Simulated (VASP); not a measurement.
# MgO (Fm-3m) in VASP: a series of runs, part 2 of 2

VASP 6.6.1. Earlier steps stand in the parts before.

### Step 4. Single point, LDA (hydrostatic strain -2%)

INCAR

```
SYSTEM = MgO
ALGO = Normal
EDIFF = 1E-6
ENCUT = 520
ISIF = 2
ISMEAR = 0
LASPH = .True.
LCHARG = .False.
LREAL = .False.
LUSENCCL = .False.
LWAVE = .False.
NBANDS = 11
NELM = 60
PREC = Accurate
SIGMA = 0.01
```

KPOINTS

```
k-points
0
Gamma
  8 8 8
  0 0 0
```

POSCAR

```
MgO
1.0
    0.0000000000      2.0924470000      2.0924470000
    2.0924470000      0.0000000000      2.0924470000
    2.0924470000      2.0924470000      0.0000000000
Mg O
1 1
Direct
    0.0000000000      0.0000000000      0.0000000000
    0.5000000000      0.5000000000      0.5000000000
```

Potentials or basis: VASP PAW LDA potentials, release 64 (Mg, O).

On the command line:

```
> cat potpaw_LDA.64/Mg/POTCAR potpaw_LDA.64/O/POTCAR > POTCAR
> mpirun -np 1 vasp_std > vasp.out
```

OUTCAR:

```text
SYSTEM = MgO
   EDIFF = 1E-6
   ENCUT = 520
   ISIF = 2
   ISMEAR = 0
   LASPH = .True.
   LREAL = .False.
   NELM = 60
   PREC = Accurate

 ion  position               nearest neighbor table
   1  0.000  0.000  0.000-   2 2.09   2 2.09   2 2.09   2 2.09   2 2.09   2 2.09
   2  0.500  0.500  0.500-   1 2.09   1 2.09   1 2.09   1 2.09   1 2.09   1 2.09

  LATTYP: Found a face centered cubic cell.
 ALAT       =     4.1848940000

  Lattice vectors:

 A1 = (   0.0000000000,   2.0924470000,   2.0924470000)
 A2 = (   2.0924470000,   0.0000000000,   2.0924470000)
 A3 = (   2.0924470000,   2.0924470000,   0.0000000000)

Analysis of symmetry for initial positions (statically):
=====================================================================
 Subroutine PRICEL returns:
 Original cell was already a primitive cell.

 Routine SETGRP: Setting up the symmetry group for a
 face centered cubic supercell.

 Subroutine GETGRP returns: Found 48 space group operations
 (whereof 48 operations were pure point group operations)
 out of a pool of 48 trial point group operations.

The static configuration has the point symmetry O_h .

Analysis of symmetry for dynamics (positions and initial velocities):
=====================================================================
 Subroutine PRICEL returns:
 Original cell was already a primitive cell.

 Routine SETGRP: Setting up the symmetry group for a
 face centered cubic supercell.

 Subroutine GETGRP returns: Found 48 space group operations
 (whereof 48 operations were pure point group operations)
 out of a pool of 48 trial point group operations.

The dynamic configuration has the point symmetry O_h .

 Subroutine INISYM returns: Found 48 space group operations
 (whereof 48 operations are pure point group operations),
 and found     1 'primitive' translations

----------------------------------------------------------------------------------------

                                     Primitive cell

  volume of cell :      18.3229

  direct lattice vectors                    reciprocal lattice vectors
     0.000000000  2.092447000  2.092447000    -0.238954678  0.238954678  0.238954678
     2.092447000  0.000000000  2.092447000     0.238954678 -0.238954678  0.238954678
     2.092447000  2.092447000  0.000000000     0.238954678  0.238954678 -0.238954678

  length of vectors
     2.959166926  2.959166926  2.959166926     0.413881644  0.413881644  0.413881644

  position of ions in fractional coordinates (direct lattice)
     0.000000000  0.000000000  0.000000000
     0.500000000  0.500000000  0.500000000

  ion indices of the primitive-cell ions
   primitive index   ion index
                 1           1
                 2           2

----------------------------------------------------------------------------------------

 KPOINTS: k-points

Automatic generation of k-mesh.
 Grid dimensions read from file:
 generate k-points for:    8    8    8

 Generating k-lattice:

  Cartesian coordinates                     Fractional coordinates (reciprocal lattice)
[... 39 lines left out ...]
  0.500000  0.250000  0.125000     48.000000
 -0.375000  0.250000  0.125000     24.000000
 [... further k-points ...]
   k-points           NKPTS =     29   k-points in BZ     NKDIM =     29   number of bands    NBANDS=     11
   number of dos      NEDOS =    301   number of ions     NIONS =      2
   total plane-waves  NPLWV =  13824
   dimension x,y,z NGX =    24 NGY =   24 NGZ =   24
   dimension x,y,z NGXF=    48 NGYF=   48 NGZF=   48
   ions per type =               1   1
   NGX,Y,Z   is equivalent  to a cutoff of  13.48, 13.48, 13.48 a.u.
   NGXF,Y,Z  is equivalent  to a cutoff of  26.97, 26.97, 26.97 a.u.
 SYSTEM =  MgO
   PREC   = accura    normal or accurate (medium, high low for compatibility)
   ISTART =      0    job   : 0-new  1-cont  2-samecut
   ICHARG =      2    charge: 1-file 2-atom 10-const
   ISPIN  =      1    spin polarized calculation?
   LNONCOLLINEAR =      F non collinear calculations
   LSORBIT =      F    spin-orbit coupling
   LASPH  =      T    aspherical Exc in radial PAW
   ENCUT  =  520.0 eV  38.22 Ry    6.18 a.u.   5.50  5.50  5.50*2*pi/ulx,y,z
   NELM   =     60;   NELMIN=  2; NELMDL= -5     # of ELM steps
   EDIFF  = 0.1E-05   stopping-criterion for ELM
   LREAL  =      F    real-space projection
   EDIFFG = 0.1E-04   stopping-criterion for IOM
   NSW    =      0    number of steps for IOM
   IBRION =     -1    ionic relax: 0-MD 1-quasi-New 2-CG
   NFREE  =      0    steps in history (QN), initial steepest desc. (CG)
   ISIF   =      2    stress and relaxation
   ISYM   =      2    0-nonsym 1-usesym 2-fastsym
   POTIM  = 0.5000    time-step for ionic-motion
   TEBEG  =    0.0;   TEEND  =   0.0 temperature during run
   PSTRESS=    0.0 pullay stress
   NELECT =       8.0000    total number of electrons
   NUPDOWN=      -1.0000    fix difference up-down
   EMIN   =  10.00;   EMAX   =-10.00  energy-range for DOS
   EFERMI =   0.00;   METHOD = LEGACY
   ISMEAR =     0;   SIGMA  =   0.01  broadening in eV -4-tet -1-fermi 0-gaus
   EFERMI_NEDOS =   21; number of points for ismear=-14 and -15
   IALGO  =     38    algorithm
   IMIX   =      4    mixing-type and parameters
     AMIX     =   0.40;   BMIX     =  1.00
     AMIX_MAG =   1.60;   BMIX_MAG =  1.00
  volume/ion in A,a.u.               =       9.16        61.82
  Fermi-wavevector in a.u.,A,eV,Ry     =   1.241958  2.346961 20.986449  1.542461
  Thomas-Fermi vector in A             =   2.376334
   LORBIT       =      0    0 simple, 1 ext, 2 COOP (PROOUT), +10 PAW based schemes
   GGA     = CA    functional components
   LHFCALC =     F    Hartree Fock is set to
   AEXX    =    0.0000 exact exchange contribution
   IVDW    =     0    specifies the selected vdW correction
   LEPSILON=     F    determine dielectric tensor
   LRPA    =     F    only Hartree local field effects (RPA)
 non-spin polarized calculation
 Gauss-broadening in eV      SIGMA  =   0.01
  energy-cutoff  :      520.00
  volume of cell :       18.32
 maximum number of plane-waves:       531
 NGX is ok and might be reduce to    24
   NGX = 11   NGY = 11   NGZ = 11

 number of electron       8.0000003 magnetization

 Free energy of the ion-electron system (eV)
  ---------------------------------------------------
  ext. energy  EPLUGINS =         0.00000000
  ---------------------------------------------------
  free energy    TOTEN  =       -13.43833953 eV

  energy without entropy =      -13.43833953  energy(sigma->0) =      -13.43833953

 E-fermi :   3.1711     XC(G=0): -11.6858

 val. band max:        3.0295249237   @ k =   0.0000   0.0000   0.0000
 cond. band min:       7.8775760336   @ k =   0.0000   0.0000   0.0000
 fundamental gap:      4.8480511100
 Fermi energy:         3.1711081015

 k-point     1 :       0.0000    0.0000    0.0000
  band No.  band energies     occupation
      1     -14.0759      2.00000
      2       3.0295      2.00000
      3       3.0295      2.00000
      4       3.0295      2.00000
      5       7.8776      0.00000
      6      18.6602      0.00000
      7      18.6602      0.00000
      8      18.6602      0.00000
      9      22.7358      0.00000
     10      24.4033      0.00000
     11      24.4033      0.00000
[... 309 lines left out ...]
 k-point    24 :      -0.3750    0.2500    0.1250
  band No.  band energies     occupation
      1     -12.5085      2.00000
      2      -1.1219      2.00000
      3       1.0130      2.00000
      4       1.9965      2.00000
      5      12.6657      0.00000
      6      15.2109      0.00000
      7      16.4309      0.00000
      8      19.8511      0.00000
      9      23.5080      0.00000
     10      25.0242      0.00000
     11      29.1244      0.00000

 [... further k-points ...]

------------------------ aborting loop because EDIFF is reached ----------------------------------------

  FORCE on cell =-STRESS in cart. coord.  units (eV):
  Direction    XX          YY          ZZ          XY          YZ          ZX
  --------------------------------------------------------------------------------------
  -------------------------------------------------------------------------------------
  Total       -0.5425826     -0.5425826     -0.5425826     -0.0000000     -0.0000000      0.0000000
  in kB      -47.4441930    -47.4441930    -47.4441930     -0.0000000     -0.0000000      0.0000000
  external PRESSURE =     -47.4441930 kB  Pullay stress =       0.0000000 kB

 VOLUME and BASIS-vectors are now :
 -----------------------------------------------------------------------------
  energy-cutoff  :      520.00
  volume of cell :       18.32
      direct lattice vectors                 reciprocal lattice vectors
     0.000000000  2.092447000  2.092447000    -0.238954678  0.238954678  0.238954678
     2.092447000  0.000000000  2.092447000     0.238954678 -0.238954678  0.238954678
     2.092447000  2.092447000  0.000000000     0.238954678  0.238954678 -0.238954678

 POSITION                                       TOTAL-FORCE (eV/Angst)
 -----------------------------------------------------------------------------------
      0.00000      0.00000      0.00000         0.000000      0.000000     -0.000000
      2.09245      2.09245      2.09245         0.000000     -0.000000      0.000000
 -----------------------------------------------------------------------------------
    total drift:                               -0.000000     -0.000000      0.000000

  FREE ENERGIE OF THE ION-ELECTRON SYSTEM (eV)
  ---------------------------------------------------
  free  energy   TOTEN  =       -13.4383395338 eV

  energy  without entropy=      -13.4383395338  energy(sigma->0) =      -13.43833953
```

Wall time 29 s (1 × NVIDIA H100 80GB with 1 thread of AMD EPYC 7R13 (Zen 3), shared host); peak memory 1.2 GiB.

Results:

* Free energy: -13.4383 eV
* Pressure: -4.7 GPa
* Band gap on the k mesh: 4.85 eV, direct

Levels at points of the mesh, in eV from the valence-band top:
```tsv
k point	band 1	band 2	band 3	band 4	band 5	band 6	band 7	band 8	band 9
(0.00, 0.00, 0.00)	-17.11	0.00	0.00	0.00	4.85	15.63	15.63	15.63	19.71
(0.50, 0.00, 0.00)	-15.70	-4.79	-0.69	-0.69	7.86	12.62	16.20	16.20	20.85
(0.50, 0.50, 0.00)	-15.42	-4.23	-1.40	-1.40	8.91	9.91	13.10	18.93	18.93
```

Caveat: the cell was measured hot, at 1305 K.

### Step 5. The runs side by side

```tsv
cell	gap on the mesh (eV)	pressure (GPa)
hydrostatic strain +1%	4.00	-16.7
hydrostatic strain -1%	4.55	-9.3
hydrostatic strain -2%	4.85	-4.7
```

Alike in all rows: task single point; level LDA; potentials or basis VASP PAW LDA potentials, release 64 (Mg, O); no spin polarisation; k mesh 8 × 8 × 8; cutoff (eV) 520; smearing gaussian 0.01 eV.

Caveats: the cell was measured hot, at 1305 K; so large a pressure means that the cell lies far from this level's equilibrium, or that cutoff or potentials fall short (some runs).

Total energies depend on the potentials used, so only differences within one code and one set of settings carry meaning.
